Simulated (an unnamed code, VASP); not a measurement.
# Hf2Ti2SbN3: VASP beside the unnamed code, part 2 of 2

Aim: how closely do two programs agree when they are given the same cell, functional and k mesh? The cell is invented: As first built, before any earlier steps moved the atoms: it takes the HfTiN2 structure with some of its atoms replaced by other elements, volume scaled by an estimate. It may not be a known or stable phase. The cell comes out of the VASP series on this material, whose earlier steps may have relaxed, scaled or displaced it; both programs get it as it stands.

VASP 6.6.1 and the unnamed code.

So far: The starting structure; VASP: single point, LDA.

### Step 3. The unnamed code: single point, LDA

Level of this step: the unnamed code beside VASP: Kohn-Sham DFT, plane waves, LDA (unnamed code).

The unnamed code runs on its default PAW (the set named soft_2) files.

The same cell, functional (in two slightly different forms), mesh and smearing now go to the unnamed code, which takes its cutoff from its data sets.

The input, input.yaml:

```yaml
crystal:
  lattice:
    - [-3.4839384546, 3.4839384546, 9.045203154]
    - [3.4839384546, -3.4839384546, 9.045203154]
    - [6.9678769092, 6.9678769092, -18.090406308]
  atoms:
    - { symbol: Hf, position: [0.25, 0.25, 0.0] }
    - { symbol: Hf, position: [0.75, 0.75, 0.0] }
    - { symbol: Hf, position: [0.75, 0.25, 0.25] }
    - { symbol: Hf, position: [0.25, 0.75, 0.25] }
    - { symbol: Hf, position: [0.25, 0.25, 0.5] }
    - { symbol: Hf, position: [0.75, 0.75, 0.5] }
    - { symbol: Hf, position: [0.75, 0.25, 0.75] }
    - { symbol: Hf, position: [0.25, 0.75, 0.75] }
    - { symbol: Hf, position: [0.0, 0.0, 0.0] }
    - { symbol: Hf, position: [0.5, 0.5, 0.0] }
    - { symbol: Hf, position: [0.5, 0.0, 0.25] }
    - { symbol: Hf, position: [0.0, 0.5, 0.25] }
    - { symbol: Hf, position: [0.0, 0.0, 0.5] }
    - { symbol: Hf, position: [0.5, 0.5, 0.5] }
    - { symbol: Hf, position: [0.5, 0.0, 0.75] }
    - { symbol: Hf, position: [0.0, 0.5, 0.75] }
    - { symbol: Sb, position: [0.5, 0.5, 0.25] }
    - { symbol: Sb, position: [0.0, 0.0, 0.25] }
    - { symbol: Sb, position: [0.0, 0.5, 0.5] }
    - { symbol: Sb, position: [0.5, 0.0, 0.5] }
    - { symbol: Sb, position: [0.5, 0.5, 0.75] }
    - { symbol: Sb, position: [0.0, 0.0, 0.75] }
    - { symbol: Sb, position: [0.0, 0.5, 0.0] }
    - { symbol: Sb, position: [0.5, 0.0, 0.0] }
    - { symbol: Ti, position: [0.6429526619, 0.6429526619, 0.25] }
    - { symbol: Ti, position: [0.1429526619, 0.1429526619, 0.25] }
    - { symbol: Ti, position: [0.1429526619, 0.6429526619, 0.5] }
    - { symbol: Ti, position: [0.6429526619, 0.1429526619, 0.5] }
    - { symbol: Ti, position: [0.6429526619, 0.6429526619, 0.75] }
    - { symbol: Ti, position: [0.1429526619, 0.1429526619, 0.75] }
    - { symbol: Ti, position: [0.1429526619, 0.6429526619, 0.0] }
    - { symbol: Ti, position: [0.6429526619, 0.1429526619, 0.0] }
    - { symbol: Ti, position: [0.3570473381, 0.3570473381, 0.25] }
    - { symbol: Ti, position: [0.8570473381, 0.8570473381, 0.25] }
    - { symbol: Ti, position: [0.8570473381, 0.3570473381, 0.5] }
    - { symbol: Ti, position: [0.3570473381, 0.8570473381, 0.5] }
    - { symbol: Ti, position: [0.3570473381, 0.3570473381, 0.75] }
    - { symbol: Ti, position: [0.8570473381, 0.8570473381, 0.75] }
    - { symbol: Ti, position: [0.8570473381, 0.3570473381, 0.0] }
    - { symbol: Ti, position: [0.3570473381, 0.8570473381, 0.0] }
    - { symbol: "N", position: [0.3802356812, 0.3802356811, 0.0] }
    - { symbol: "N", position: [0.8802356812, 0.8802356812, 0.0] }
    - { symbol: "N", position: [0.8802356812, 0.3802356811, 0.25] }
    - { symbol: "N", position: [0.3802356812, 0.8802356811, 0.25] }
    - { symbol: "N", position: [0.3802356811, 0.3802356812, 0.5] }
    - { symbol: "N", position: [0.8802356811, 0.8802356811, 0.5] }
    - { symbol: "N", position: [0.8802356811, 0.3802356811, 0.75] }
    - { symbol: "N", position: [0.3802356811, 0.8802356812, 0.75] }
    - { symbol: "N", position: [0.1197643188, 0.1197643188, 0.0] }
    - { symbol: "N", position: [0.6197643189, 0.6197643188, 0.0] }
    - { symbol: "N", position: [0.6197643188, 0.1197643188, 0.25] }
    - { symbol: "N", position: [0.1197643189, 0.6197643188, 0.25] }
    - { symbol: "N", position: [0.1197643188, 0.1197643188, 0.5] }
    - { symbol: "N", position: [0.6197643189, 0.6197643188, 0.5] }
    - { symbol: "N", position: [0.6197643188, 0.1197643188, 0.75] }
    - { symbol: "N", position: [0.1197643188, 0.6197643188, 0.75] }
    - { symbol: "N", position: [0.25, 0.25, 0.25] }
    - { symbol: "N", position: [0.75, 0.75, 0.25] }
    - { symbol: "N", position: [0.75, 0.25, 0.5] }
    - { symbol: "N", position: [0.25, 0.75, 0.5] }
    - { symbol: "N", position: [0.25, 0.25, 0.75] }
    - { symbol: "N", position: [0.75, 0.75, 0.75] }
    - { symbol: "N", position: [0.75, 0.25, 0.0] }
    - { symbol: "N", position: [0.25, 0.75, 0.0] }
hamiltonian:
  xc: lda
  pseudopotentials: { kind: paw }
kpoints:
  mp_grid: { grid: [4, 4, 4] }
scf:
  occupations: { method: methfessel_paxton, width: 0.2 }
  n_extra_bands: 20
output:
  forces: true
  stress: true
  eigenvalues: true
  write_density: true
  write_potential: true
  elf: true
  volumetric_format: npy
```

Command:

```
$ dft run input.yaml --threads 16 --pin off --max-ram 36864MiB --backend cpu --events-out ev --progress --plain --runs-dir out
```

Numbers of over 12 decimals in the logs are rounded to 6 here.

What it wrote:

```text
basis.fft_grid_basis auto: the FFT boxes are laid along the combinations [[1, -1, 0], [0, 1, 0], [1, 1, 1]] of the cell's own vectors, 9.854, 10.300 and 9.854 Å long. The dense box has 72×72×72 points. Along the cell's own vectors, as sized, it would have 72×72×144, 2.00 times as many. basis.fft_grid_basis: typed keeps the cell's own vectors: state it where this run's energies or levels are differenced outside the en [...]
scf.n_extra_bands = 20 over 424 filled bands (N_el = 848.0): the run solves 444 bands
Engine: dft, aarch64-unknown-linux-gnu
Pseudopotentials: kind: paw
Pseudopotential: Hf, paw, valence charge 26, recommended cutoff 420 eV (normal), Hf.paw
Pseudopotential: Sb, paw, valence charge 15, recommended cutoff 420 eV (normal), Sb.paw
Pseudopotential: Ti, paw, valence charge 12, recommended cutoff 420 eV (normal), Ti.paw
Pseudopotential: N, paw, valence charge 5, recommended cutoff 420 eV (normal), N.paw
Functional definition: SPW92
  exchange = slater_x
  correlation = pw_c
Crystal: 64 atoms, lattice volume = 878.313 Å³
Basis set: ecut = 420 eV, 17183 PW (Γ), FFT grids on a1−a2, a2, a1+a2+a3
Bands: 444, of which v1, the nominal top of the filled ones, is band 424 counted from 1 (423 counted from 0)
Symmetry: 64 space group operations
Space group: P4/mmm (ITA 123), of the structure as read, at distance tolerance 9.6e-5 Å
k-points: 21 of 64
Non-local potential: Hf, projectors of the file, l = 0: 3, l = 1: 2, l = 2: 2, l = 3: 3
Non-local potential: Sb, projectors of the file, l = 0: 2, l = 1: 2, l = 2: 2, l = 3: 2
Non-local potential: Ti, projectors of the file, l = 0: 3, l = 1: 2, l = 2: 3, l = 3: 1
Non-local potential: N, projectors of the file, l = 0: 2, l = 1: 2, l = 2: 1
PAW form: soft (Blöchl's): semilocal exchange-correlation on the pseudo side does not see the compensation charge
PAW frozen core: Hf, regenerated for the run's functional, and the local potential with it (the file was generated under x = pbe(κ = 0.804, μ = 0.219515), c = pbe(β = 0.066725))
PAW frozen core: Sb, regenerated for the run's functional, and the local potential with it (the file was generated under x = pbe(κ = 0.804, μ = 0.219515), c = pbe(β = 0.066725))
PAW frozen core: Ti, regenerated for the run's functional, and the local potential with it (the file was generated under x = pbe(κ = 0.804, μ = 0.219515), c = pbe(β = 0.066725))
PAW frozen core: N, regenerated for the run's functional, and the local potential with it (the file was generated under x = pbe(κ = 0.804, μ = 0.219515), c = pbe(β = 0.066725))
PAW one-centre angular grid: Hf, 590 points (default); XC on 64 Gauss nodes
PAW one-centre angular grid: Sb, 590 points (default); XC on 64 Gauss nodes
PAW one-centre angular grid: Ti, 590 points (default); XC on 64 Gauss nodes
PAW one-centre angular grid: N, 110 points (default); XC on 64 Gauss nodes
Initial density: superposition of atomic densities (neutral atoms: chi_scale 0, normalization atom), corrected by the library's trained network
Initial wavefunctions: pseudopotential atomic-orbital guess
Functional: x = slater, c = lda
SCF iter   1: F=—  HF=-346536.904724 eV  |F-HF|=—  |Δ(HF+E_count)|=         —  Δρ=1.27e-2  dr2=1.69e0  ethr=1.77e-3  ⟨swp⟩=5.0  Hψ=32092  notcnv=0
preconditioner: auto → Kerker (q_TF=auto, 2.712 Å⁻¹)  [metal: Δε(μ)=0.005 eV  Ē_g=17.318 eV  σ=0.200 eV  W_gap=0.02  n_scr=298 (ndim 8)  ℏωp=35.1 eV  f_vac=0.000  D(μ)=33.26/eV (n_scr^D=254)]
SCF iter   2: F=—  HF=-346536.602653 eV  |F-HF|=—  |Δ(HF+E_count)|=   3.02e-1  S|Δr|=    0.00e0  Δρ=4.50e-3  dr2=1.42e-1  ethr=1.99e-4  ⟨swp⟩=2.0  Hψ=16249  notcnv=0
SCF iter   3: F=—  HF=-346536.575061 eV  |F-HF|=—  |Δ(HF+E_count)|=   2.76e-2  S|Δr|=    0.00e0  Δρ=1.92e-3  dr2=2.77e-2  ethr=1.68e-5  ⟨swp⟩=2.0  Hψ=11577  notcnv=0
SCF iter   4: F=—  HF=-346536.569307 eV  |F-HF|=—  |Δ(HF+E_count)|=   5.75e-3  S|Δr|=    0.00e0  Δρ=5.59e-4  dr2=3.67e-3  ethr=3.26e-6  ⟨swp⟩=2.0  Hψ=18235  notcnv=0
SCF iter   5: F=—  HF=-346536.567508 eV  |F-HF|=—  |Δ(HF+E_count)|=   1.80e-3  S|Δr|=    0.00e0  Δρ=2.23e-4  dr2=8.44e-4  ethr=4.32e-7  ⟨swp⟩=2.0  Hψ=18291  notcnv=0
SCF iter   6: F=—  HF=-346536.566996 eV  |F-HF|=—  |Δ(HF+E_count)|=   5.12e-4  S|Δr|=    0.00e0  Δρ=1.09e-4  dr2=1.90e-4  ethr=9.95e-8  ⟨swp⟩=2.0  Hψ=14346  notcnv=0
SCF iter   7: F=—  HF=-346536.567032 eV  |F-HF|=—  |Δ(HF+E_count)|=   3.58e-5  S|Δr|=    0.00e0  Δρ=2.66e-5  dr2=1.61e-5  ethr=2.24e-8  ⟨swp⟩=2.0  Hψ=13380  notcnv=0
SCF iter   8: F=—  HF=-346536.567447 eV  |F-HF|=—  |Δ(HF+E_count)|=   4.15e-4  S|Δr|=    0.00e0  Δρ=1.88e-5  dr2=3.68e-6  ethr=1.90e-9  ⟨swp⟩=2.1  Hψ=18515  notcnv=0
SCF iter   9: F=—  HF=-346536.567445 eV  |F-HF|=—  |Δ(HF+E_count)|=   2.24e-6  S|Δr|=    0.00e0  Δρ=5.13e-6  dr2=5.20e-7  ethr=4.34e-10  ⟨swp⟩=2.0  Hψ=18432  notcnv=0
SCF iter  10: F=-346536.567445 eV  HF=-346536.567445 eV  |F-HF|=4.45e-8  |Δ(HF+E_count)|=   1.38e-7  S|Δr|=    0.00e0  Δρ=2.22e-6  dr2=7.95e-8  ethr=1.18e-11  ⟨swp⟩=8.2  Hψ=68331  notcnv=0
SCF 1 converged in 10 iterations: F = -346536.567445 eV  dr2 = 7.95e-8
  greatest PAW one-centre occupation: 1.000 electrons in one spin orbital (limit 2), on the Sb atom at site 23 (counted from 0), in its partial waves of l = 2
SCF converged after 10 iterations
Stability not checked: this state was not tested for a lower state beside it, because cold or Methfessel-Paxton smearing, or corrected tetrahedra, fill the levels in a way that the test cannot read (fill_not_monotonic; see scf.lower_state_search)
Free energy (F): -346536.567445 eV
Harris-Foulkes:  -346536.567445 eV  (|F-HF|=4.45e-8)
Internal energy: -346536.615437 eV  (E = F + TS)
E sigma→0 (E₀):  -346536.579443 eV
Entropy (-TS):   0.047992 eV (0.750 meV/atom)
Fermi energy:    17.689448 eV
Step filling:    the computed levels leave a gap of 0.0025 eV = 0.0 smearing widths at the electron count; against every level under it full and every level over it empty, smearing changes F+E_penalty+E_count by +24.581 meV and its σ→0 estimate by +12.583 meV
--- Per-component energies (eV) ---
  E_band       = -2079.367102
  E_kinetic    = 15992.926158
  E_local      = -117360.800946  (includes V_loc(G=0)·N_el)
  E_nonlocal   = -15445.212268
  E_hartree    = 54093.453232
  E_xc         = -8880.371001
  E_vxc        = -8870.834424  (∫ρ·V_xc dr)
  E_paw        = -161215.077761  (= ΣΔE_a)
  E_vpaw       = 15417.660584  (= ΣTr[D̂ρ^β])
  E_aug_tail   = 0.003732  (compensation charges beyond the density's cutoff)
  E_ewald      = -113772.459313
  E_core_change = 50.922732  (= ΣΔE_core)
  E_smearing   = 0.047992  (= −TS)
  E_closure    = 0.000000  (closes the sum)
  Σ components = -346536.567445   (vs F -346536.567445, Δ=0.00e0)
--- Forces (eV/Å), atoms counted from 1 ---
  atom   1  Hf     0.00000000    -0.00000000     0.00000000
  atom   2  Hf     0.00000000     0.00000000    -0.00000000
  atom   3  Hf     0.00000000    -0.00000000    -0.00000000
  atom   4  Hf     0.00000000    -0.00000000    -0.00000000
  atom   5  Hf     0.00000000    -0.00000000     0.00000000
  atom   6  Hf     0.00000000    -0.00000000     0.00000000
  atom   7  Hf     0.00000000    -0.00000000    -0.00000000
  atom   8  Hf     0.00000000     0.00000000    -0.00000000
  atom   9  Hf     0.00000000    -0.00000000    -0.00000000
  atom  10  Hf     0.00000000    -0.00000000     0.00000000
  atom  11  Hf     0.00000000     0.00000000     0.00000000
  atom  12  Hf     0.00000000     0.00000000     0.00000000
  atom  13  Hf     0.00000000     0.00000000    -0.00000000
  atom  14  Hf     0.00000000     0.00000000     0.00000000
  atom  15  Hf     0.00000000     0.00000000    -0.00000000
  atom  16  Hf     0.00000000     0.00000000    -0.00000000
  atom  17  Sb     0.00000000     0.00000000     0.00000000
  atom  18  Sb     0.00000000     0.00000000    -0.00000000
  atom  19  Sb     0.00000000     0.00000000     0.00000000
  atom  20  Sb     0.00000000     0.00000000    -0.00000000
  atom  21  Sb     0.00000000     0.00000000    -0.00000000
  atom  22  Sb     0.00000000     0.00000000     0.00000000
  atom  23  Sb     0.00000000     0.00000000    -0.00000000
  atom  24  Sb     0.00000000     0.00000000    -0.00000000
[...]
atom  57  N      0.00000000     0.00000000     0.00000000
  atom  58  N      0.00000000     0.00000000    -0.00000000
  atom  59  N      0.00000000     0.00000000     0.00000000
  atom  60  N      0.00000000     0.00000000    -0.00000000
  atom  61  N      0.00000000     0.00000000    -0.00000000
  atom  62  N      0.00000000     0.00000000    -0.00000000
  atom  63  N      0.00000000     0.00000000     0.00000000
  atom  64  N      0.00000000     0.00000000    -0.00000000
  max |Σ_I F_I| component: 2.22e-16 eV/Å
--- Stress (GPa, compression-positive) ---
        1.950858       0.007814      -0.000000
        0.007814       1.950858      -0.000000
       -0.000000       0.000000      -2.462474
  P = ⅓ Tr σ = 0.4797 GPa (4.797 kbar)
--- Band table (eV; the first three rows and the last of 21) ---
  k-point 0: bands = [... 420 lower, 17.8434, 17.9124, 17.9126, 17.9259, 17.9259, 17.9905, 18.0241, 18.0241, ... 16 higher]
  k-point 1: bands = [... 420 lower, 17.5191, 17.7088, 17.7088, 17.8143, 17.8622, 17.8622, 17.8821, 17.8884, ... 16 higher]
  k-point 2: bands = [... 420 lower, 17.4656, 17.4656, 17.6851, 17.6851, 17.8348, 17.8348, 17.9276, 17.9276, ... 16 higher]
  k-point 20: bands = [... 420 lower, 17.4492, 17.4492, 17.5671, 17.5671, 17.7613, 17.7613, 17.8177, 17.8177, ... 16 higher]
```

The job ended after 2.2 min (16 threads of Arm Neoverse V2, shared host; peak memory 29 GiB).

The run ends at a pressure of 0.48 GPa, with forces up to 0.36 eV/Å.

### Step 4. Comparison

Known differences besides the PAW data sets themselves: the two LDA forms differ slightly; the data sets hold 848 valence electrons in the unnamed code (default PAW (the set named soft_2) files) and 288 in VASP; the cutoff is 420 eV in the unnamed code and 400 eV in VASP (PREC = Normal, projectors in real space); the unnamed code makes its cores anew for this functional, VASP keeps those of its LDA data sets. Total energies have different zeros and are not compared.

Compared:

| quantity | unnamed code | VASP | difference |
| --- | --- | --- | --- |
| pressure (GPa) | 0.48 | -1.87 | +2.35 |

Forces on 10 of the 64 atoms, picked by the larger force of the two programs (eV/Å; atoms numbered as in POSCAR):

| atom | unnamed code x, y, z | VASP x, y, z |
| --- | --- | --- |
| Ti26 | 0.000, 0.000, 0.360 | 0.000, 0.000, 0.127 |
| Ti31 | 0.000, 0.000, 0.360 | 0.000, 0.000, 0.127 |
| Ti33 | 0.000, 0.000, -0.360 | 0.000, 0.000, -0.127 |
| Ti34 | 0.000, 0.000, -0.360 | 0.000, 0.000, -0.127 |
| Ti35 | 0.000, 0.000, -0.360 | 0.000, 0.000, -0.127 |
| Ti36 | 0.000, 0.000, -0.360 | 0.000, 0.000, -0.127 |
| Ti37 | 0.000, 0.000, -0.360 | 0.000, 0.000, -0.127 |
| Ti38 | 0.000, 0.000, -0.360 | 0.000, 0.000, -0.127 |
| Ti39 | 0.000, 0.000, -0.360 | 0.000, 0.000, -0.127 |
| Ti40 | 0.000, 0.000, -0.360 | 0.000, 0.000, -0.127 |

The forces differ by 68 meV/Å r.m.s., which is 114.1 % of the r.m.s. force of 0.06 eV/Å (both taken over all components). The unnamed code's pressure holds a Pulay correction of 0.38 GPa; VASP's holds none.

### Step 5. Further runs

The difference is large enough to ask for its cause, so further runs change the set-up of one program at a time, as the table lists.

| run | r.m.s. force difference (meV/Å) |
| --- | --- |
| as above | 68 |
| cores kept as stored, as VASP does, whose cores stay as stored | 65 |
| unnamed code's larger PAW set (cutoff 910 eV) | 65 |
| norm-conserving potentials (cutoff 1143 eV) | 68 |

Wall times of the further runs, in the table's order: the unnamed code 90 s, the unnamed code 6.7 min and the unnamed code 5 min, on 16 threads of Arm Neoverse V2, shared host.

### Step 6. Results

| Item | Value |
| --- | --- |
| r.m.s. force difference (single point, LDA) | 68 meV/Å |
| difference in pressure (single point, LDA) | 2.3 GPa |

In words: The r.m.s. force difference is 68 meV/Å (single point, LDA), beyond the 12 meV/Å picked in this series as the mark of a large difference. Also far apart in the single point, LDA pair: the difference in pressure, 2.3 GPa. For single point, LDA: no further run halves the r.m.s. force difference; only the unnamed code's side was varied, and the unnamed code's runs with other potentials lie closer to each other than to VASP, which for this quantity points to VASP's side; this was not tested here. How closely two codes agree says nothing of how well the functional describes the real material.

[Lines on the potential files, build, host, timing and source positions are cut from VASP's logs without a mark.]

[Logs are printed without paths, hosts, clocks, repeated set-up lines and the standing remarks that a program may print on its own settings, such as how far it seeks lower states.]

[Hosts, paths, dates, database ids (printed as entryN), source tags and the programs' standing remarks are cut or masked in the printed files.]
